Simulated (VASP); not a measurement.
Wanted: the native input for a VASP 6.6.1 run.

| Property | Result |
| --- | --- |
| Task | single point |
| Functional | PBEsol |
| Potentials or basis | VASP PAW PBE potentials, release 64 (In_d, Cu) |
| Cutoff | 520 eV |
| k mesh | 10 × 10 × 10 |
| Occupations | gaussian, width 0.1 eV |
| Spin | no spin polarisation |
| Dipole correction | no |
| Further INCAR settings | ALGO = Fast; EDIFF = 1e-06; NBANDS = 33 |

The structure of In3Cu lies in POSCAR:

```
In3Cu
1.0
    4.5549843764      0.0000000000      0.0000000000
    0.0000000000      4.5549843764      0.0000000000
    0.0000000000      0.0000000000      4.5549843764
In Cu
3 1
Direct
    0.0000000000      0.5000000000      0.5000000000
    0.5000000000      0.0000000000      0.5000000000
    0.5000000000      0.5000000000      0.0000000000
    0.0000000000      0.0000000000      0.0000000000
```

The cell comes from a database or a generator and needn't be the stable form of this composition.


One way to write it, as run:

INCAR

```
SYSTEM = In3Cu
PREC     = Accurate       ! precision mode
ENCUT    = 520            ! plane-wave cutoff, eV
EDIFF    = 1E-6           ! SCF threshold, eV
ISMEAR   = 0              ! smearing method
SIGMA    = 0.1            ! smearing width, eV
LREAL    = .False.        ! projectors in reciprocal space
LASPH    = .True.         ! aspherical terms in the spheres
NELM     = 100            ! most SCF steps
ALGO     = Fast           ! electronic algorithm
ISIF     = 2              ! what is computed and relaxed
LWAVE    = .False.        ! write WAVECAR
LCHARG   = .False.        ! write CHGCAR
GGA      = PS             ! functional
NBANDS   = 33             ! bands
```

KPOINTS

```
regular mesh
0
Gamma
  10 10 10
  0 0 0
```

Potentials or basis: VASP PAW PBE potentials, release 64 (In_d, Cu).

The run is started by

```sh
$ cat potpaw_PBE.64/In_d/POTCAR potpaw_PBE.64/Cu/POTCAR > POTCAR
$ mpirun -np 1 vasp_std > vasp.out
```

It gave:

```
Pressure               : -4.9 GPa
Band gap on the k mesh : none (metal or under the smearing width)
```

Caveat: the PAW data sets were made with another functional, which shifts forces and pressure a little.

It took 80 s on 1 thread of Intel(R) Xeon(R) 6975P-C (Granite Rapids), with other jobs on the host, peak memory 0.3 GiB.
